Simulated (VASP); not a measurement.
# GaSb (F-43m) in VASP: a series of runs, part 2 of 2

VASP 6.6.1. Earlier steps stand in the parts before.

## Step 3: Single point, r2SCAN (hydrostatic strain -1%)

Input file POSCAR:

```
GaSb
1.0
    0.0000000000      3.0284100000      3.0284100000
    3.0284100000      0.0000000000      3.0284100000
    3.0284100000      3.0284100000      0.0000000000
Ga Sb
1 1
Direct
    0.0000000000      0.0000000000      0.0000000000
    0.7500000000      0.7500000000      0.7500000000
```

Input file INCAR.step1:

```
SYSTEM = GaSb
PREC = Accurate
ENCUT = 520
ISMEAR = 0
SIGMA = 0.01
LREAL = .False.
LASPH = .True.
NELM = 100
NBANDS = 16
GGA = PE
ALGO = Normal
EDIFF = 1E-4
LWAVE = .True.
LCHARG = .False.
LUSENCCL = .False.
```

Input file INCAR.step2:

```
SYSTEM = GaSb
PREC = Accurate
ENCUT = 520
EDIFF = 1E-6
ISMEAR = 0
SIGMA = 0.01
LREAL = .False.
LASPH = .True.
NELM = 100
ALGO = Normal
ISIF = 2
LWAVE = .False.
LCHARG = .False.
METAGGA = R2SCAN
LMIXTAU = .True.
NBANDS = 16
ISTART = 1
LUSENCCL = .False.
```

Input file KPOINTS:

```
Automatic mesh
0
Gamma
  6 6 6
  0 0 0
```

Potentials or basis: VASP PAW PBE potentials, release 64 (Ga_d, Sb).

The run is started by

```bash
cat potpaw_PBE.64/Ga_d/POTCAR potpaw_PBE.64/Sb/POTCAR > POTCAR
cp INCAR.step1 INCAR
mpirun -np 1 vasp_std > vasp.out
cp INCAR.step2 INCAR
mpirun -np 1 vasp_std > vasp.out
```

OUTCAR:

```text
SYSTEM = GaSb
   PREC = Accurate
   ENCUT = 520
   EDIFF = 1E-6
   ISMEAR = 0
   LREAL = .False.
   LASPH = .True.
   NELM = 100
   ISIF = 2
   METAGGA = R2SCAN
   ISTART = 1

 ion  position               nearest neighbor table
   1  0.000  0.000  0.000-   2 2.62   2 2.62   2 2.62   2 2.62
   2  0.750  0.750  0.750-   1 2.62   1 2.62   1 2.62   1 2.62

  LATTYP: Found a face centered cubic cell.
 ALAT       =     6.0568200000

  Lattice vectors:

 A1 = (   0.0000000000,   3.0284100000,   3.0284100000)
 A2 = (   3.0284100000,   0.0000000000,   3.0284100000)
 A3 = (   3.0284100000,   3.0284100000,   0.0000000000)

Analysis of symmetry for initial positions (statically):
=====================================================================
 Subroutine PRICEL returns:
 Original cell was already a primitive cell.

 Routine SETGRP: Setting up the symmetry group for a
 face centered cubic supercell.

 Subroutine GETGRP returns: Found 24 space group operations
 (whereof 24 operations were pure point group operations)
 out of a pool of 48 trial point group operations.

The static configuration has the point symmetry T_d .

Analysis of symmetry for dynamics (positions and initial velocities):
=====================================================================
 Subroutine PRICEL returns:
 Original cell was already a primitive cell.

 Routine SETGRP: Setting up the symmetry group for a
 face centered cubic supercell.

 Subroutine GETGRP returns: Found 24 space group operations
 (whereof 24 operations were pure point group operations)
 out of a pool of 48 trial point group operations.

The dynamic configuration has the point symmetry T_d .

 Subroutine INISYM returns: Found 24 space group operations
 (whereof 24 operations are pure point group operations),
 and found     1 'primitive' translations

----------------------------------------------------------------------------------------

                                     Primitive cell

  volume of cell :      55.5487

  direct lattice vectors                    reciprocal lattice vectors
     0.000000000  3.028410000  3.028410000    -0.165103140  0.165103140  0.165103140
     3.028410000  0.000000000  3.028410000     0.165103140 -0.165103140  0.165103140
     3.028410000  3.028410000  0.000000000     0.165103140  0.165103140 -0.165103140

  length of vectors
     4.282818494  4.282818494  4.282818494     0.285967027  0.285967027  0.285967027

  position of ions in fractional coordinates (direct lattice)
     0.000000000  0.000000000  0.000000000
     0.750000000  0.750000000  0.750000000

  ion indices of the primitive-cell ions
   primitive index   ion index
                 1           1
                 2           2

----------------------------------------------------------------------------------------

 KPOINTS: Automatic mesh

Automatic generation of k-mesh.
 Grid dimensions read from file:
 generate k-points for:    6    6    6

 Generating k-lattice:

  Cartesian coordinates                     Fractional coordinates (reciprocal lattice)
    -0.027517190  0.027517190  0.027517190     0.166666667  0.000000000  0.000000000
     0.027517190 -0.027517190  0.027517190     0.000000000  0.166666667  0.000000000
     0.027517190  0.027517190 -0.027517190     0.000000000  0.000000000  0.166666667

  Length of vectors
     0.047661171  0.047661171  0.047661171

  Shift w.r.t. Gamma in fractional coordinates (k-lattice)
     0.000000000  0.000000000  0.000000000

 Subroutine IBZKPT returns following result:
 ===========================================

 Found     16 irreducible k-points:

 Following reciprocal coordinates:
            Coordinates               Weight
  0.000000  0.000000  0.000000      1.000000
  0.166667  0.000000  0.000000      8.000000
  0.333333  0.000000  0.000000      8.000000
  0.500000  0.000000  0.000000      4.000000
  0.166667  0.166667  0.000000      6.000000
  0.333333  0.166667  0.000000     24.000000
[... 8 lines left out ...]
 -0.333333  0.333333  0.166667     24.000000
 -0.333333  0.500000  0.166667     12.000000
   k-points           NKPTS =     16   k-points in BZ     NKDIM =     16   number of bands    NBANDS=     16
   number of dos      NEDOS =    301   number of ions     NIONS =      2
   total plane-waves  NPLWV =  32768
   dimension x,y,z NGX =    32 NGY =   32 NGZ =   32
   dimension x,y,z NGXF=    64 NGYF=   64 NGZF=   64
   ions per type =               1   1
   NGX,Y,Z   is equivalent  to a cutoff of  12.42, 12.42, 12.42 a.u.
   NGXF,Y,Z  is equivalent  to a cutoff of  24.84, 24.84, 24.84 a.u.
 SYSTEM =  GaSb
   PREC   = accura    normal or accurate (medium, high low for compatibility)
   ISTART =      1    job   : 0-new  1-cont  2-samecut
   ICHARG =      0    charge: 1-file 2-atom 10-const
   ISPIN  =      1    spin polarized calculation?
   LNONCOLLINEAR =      F non collinear calculations
   LSORBIT =      F    spin-orbit coupling
   LASPH  =      T    aspherical Exc in radial PAW
   ENCUT  =  520.0 eV  38.22 Ry    6.18 a.u.   7.96  7.96  7.96*2*pi/ulx,y,z
   NELM   =    100;   NELMIN=  2; NELMDL=  0     # of ELM steps
   EDIFF  = 0.1E-05   stopping-criterion for ELM
   LREAL  =      F    real-space projection
   EDIFFG = 0.1E-04   stopping-criterion for IOM
   NSW    =      0    number of steps for IOM
   IBRION =     -1    ionic relax: 0-MD 1-quasi-New 2-CG
   NFREE  =      0    steps in history (QN), initial steepest desc. (CG)
   ISIF   =      2    stress and relaxation
   ISYM   =      2    0-nonsym 1-usesym 2-fastsym
   POTIM  = 0.5000    time-step for ionic-motion
   TEBEG  =    0.0;   TEEND  =   0.0 temperature during run
   PSTRESS=    0.0 pullay stress
   NELECT =      18.0000    total number of electrons
   NUPDOWN=      -1.0000    fix difference up-down
   EMIN   =  10.00;   EMAX   =-10.00  energy-range for DOS
   EFERMI =   0.00;   METHOD = LEGACY
   ISMEAR =     0;   SIGMA  =   0.01  broadening in eV -4-tet -1-fermi 0-gaus
   EFERMI_NEDOS =   21; number of points for ismear=-14 and -15
   IALGO  =     38    algorithm
   IMIX   =      4    mixing-type and parameters
     AMIX     =   0.40;   BMIX     =  1.00
     AMIX_MAG =   1.60;   BMIX_MAG =  1.00
  volume/ion in A,a.u.               =      27.77       187.43
  Fermi-wavevector in a.u.,A,eV,Ry     =   1.124452  2.124907 17.203108  1.264393
  Thomas-Fermi vector in A             =   2.261124
   LORBIT       =      0    0 simple, 1 ext, 2 COOP (PROOUT), +10 PAW based schemes
   METAGGA = R2SCAN    functional components
   LHFCALC =     F    Hartree Fock is set to
   AEXX    =    0.0000 exact exchange contribution
   IVDW    =     0    specifies the selected vdW correction
   LEPSILON=     F    determine dielectric tensor
   LRPA    =     F    only Hartree local field effects (RPA)
 non-spin polarized calculation
 Gauss-broadening in eV      SIGMA  =   0.01
  energy-cutoff  :      520.00
  volume of cell :       55.55
 maximum number of plane-waves:      1524
   NGX = 15   NGY = 15   NGZ = 15

 number of electron      17.9999987 magnetization

 Free energy of the ion-electron system (eV)
  ---------------------------------------------------
  ext. energy  EPLUGINS =         0.00000000
  ---------------------------------------------------
  free energy    TOTEN  =       -37.56433471 eV

  energy without entropy =      -37.56433471  energy(sigma->0) =      -37.56433471

 E-fermi :   5.1056     XC(G=0):  -9.8589

 val. band max:        5.0088458050   @ k =   0.0000   0.0000   0.0000
 cond. band min:       5.6899693873   @ k =   0.0000   0.0000   0.0000
 fundamental gap:      0.6811235823
 Fermi energy:         5.1055525442

 k-point     1 :       0.0000    0.0000    0.0000
  band No.  band energies     occupation
      1     -10.5589      2.00000
      2     -10.5589      2.00000
      3     -10.5589      2.00000
      4     -10.4971      2.00000
      5     -10.4971      2.00000
      6      -7.1456      2.00000
[... 8 lines left out ...]
     15      14.0775      0.00000
     16      14.0775      0.00000
[... 267 lines left out ...]
 k-point    16 :      -0.3333    0.5000    0.1667
  band No.  band energies     occupation
      1     -10.6075      2.00000
      2     -10.5357      2.00000
      3     -10.5307      2.00000
      4     -10.5068      2.00000
      5     -10.4951      2.00000
      6      -4.3651      2.00000
[... 8 lines left out ...]
     15      15.8029      0.00000
     16      17.1646      0.00000

------------------------ aborting loop because EDIFF is reached ----------------------------------------

  FORCE on cell =-STRESS in cart. coord.  units (eV):
  Direction    XX          YY          ZZ          XY          YZ          ZX
  --------------------------------------------------------------------------------------
  -------------------------------------------------------------------------------------
  Total        0.7882969      0.7882969      0.7882969     -0.0000000      0.0000000      0.0000000
  in kB       22.7366460     22.7366460     22.7366460     -0.0000000      0.0000000      0.0000000
  external PRESSURE =      22.7366460 kB  Pullay stress =       0.0000000 kB

 VOLUME and BASIS-vectors are now :
 -----------------------------------------------------------------------------
  energy-cutoff  :      520.00
  volume of cell :       55.55
      direct lattice vectors                 reciprocal lattice vectors
     0.000000000  3.028410000  3.028410000    -0.165103140  0.165103140  0.165103140
     3.028410000  0.000000000  3.028410000     0.165103140 -0.165103140  0.165103140
     3.028410000  3.028410000  0.000000000     0.165103140  0.165103140 -0.165103140

 POSITION                                       TOTAL-FORCE (eV/Angst)
 -----------------------------------------------------------------------------------
      0.00000      0.00000      0.00000        -0.000000     -0.000000     -0.000000
      4.54261      4.54261      4.54261         0.000000      0.000000      0.000000
 -----------------------------------------------------------------------------------
    total drift:                                0.000002      0.000002      0.000001

  FREE ENERGIE OF THE ION-ELECTRON SYSTEM (eV)
  ---------------------------------------------------
  free  energy   TOTEN  =       -37.5643347148 eV

  energy  without entropy=      -37.5643347148  energy(sigma->0) =      -37.56433471
```

It took 40 s on 1 × NVIDIA H100 80GB with 1 thread of Intel Xeon Platinum 8481C at 2.70GHz (Sapphire Rapids), shared host; peak memory 1.2 GiB.

Results:

```yaml
Free_energy: -37.5643 eV
Pressure: 2.3 GPa
Band_gap_on_the_k_mesh: 0.68 eV, direct
```

Levels at points of the mesh, in eV from the valence-band top:
```tsv
k point	band 7	band 8	band 9	band 10	band 11	band 12
(0.00, 0.00, 0.00)	0.00	0.00	0.00	0.68	2.96	2.96
(0.50, 0.00, 0.00)	-6.74	-1.27	-1.27	0.75	4.01	4.01
(0.50, 0.50, 0.00)	-7.20	-2.81	-2.81	1.08	1.42	9.47
```

Caveat: the PAW data sets were made with another functional, which shifts forces and pressure a little; spin-orbit coupling is left out, which moves the levels of the heavy elements. A k mesh can miss the band edges.
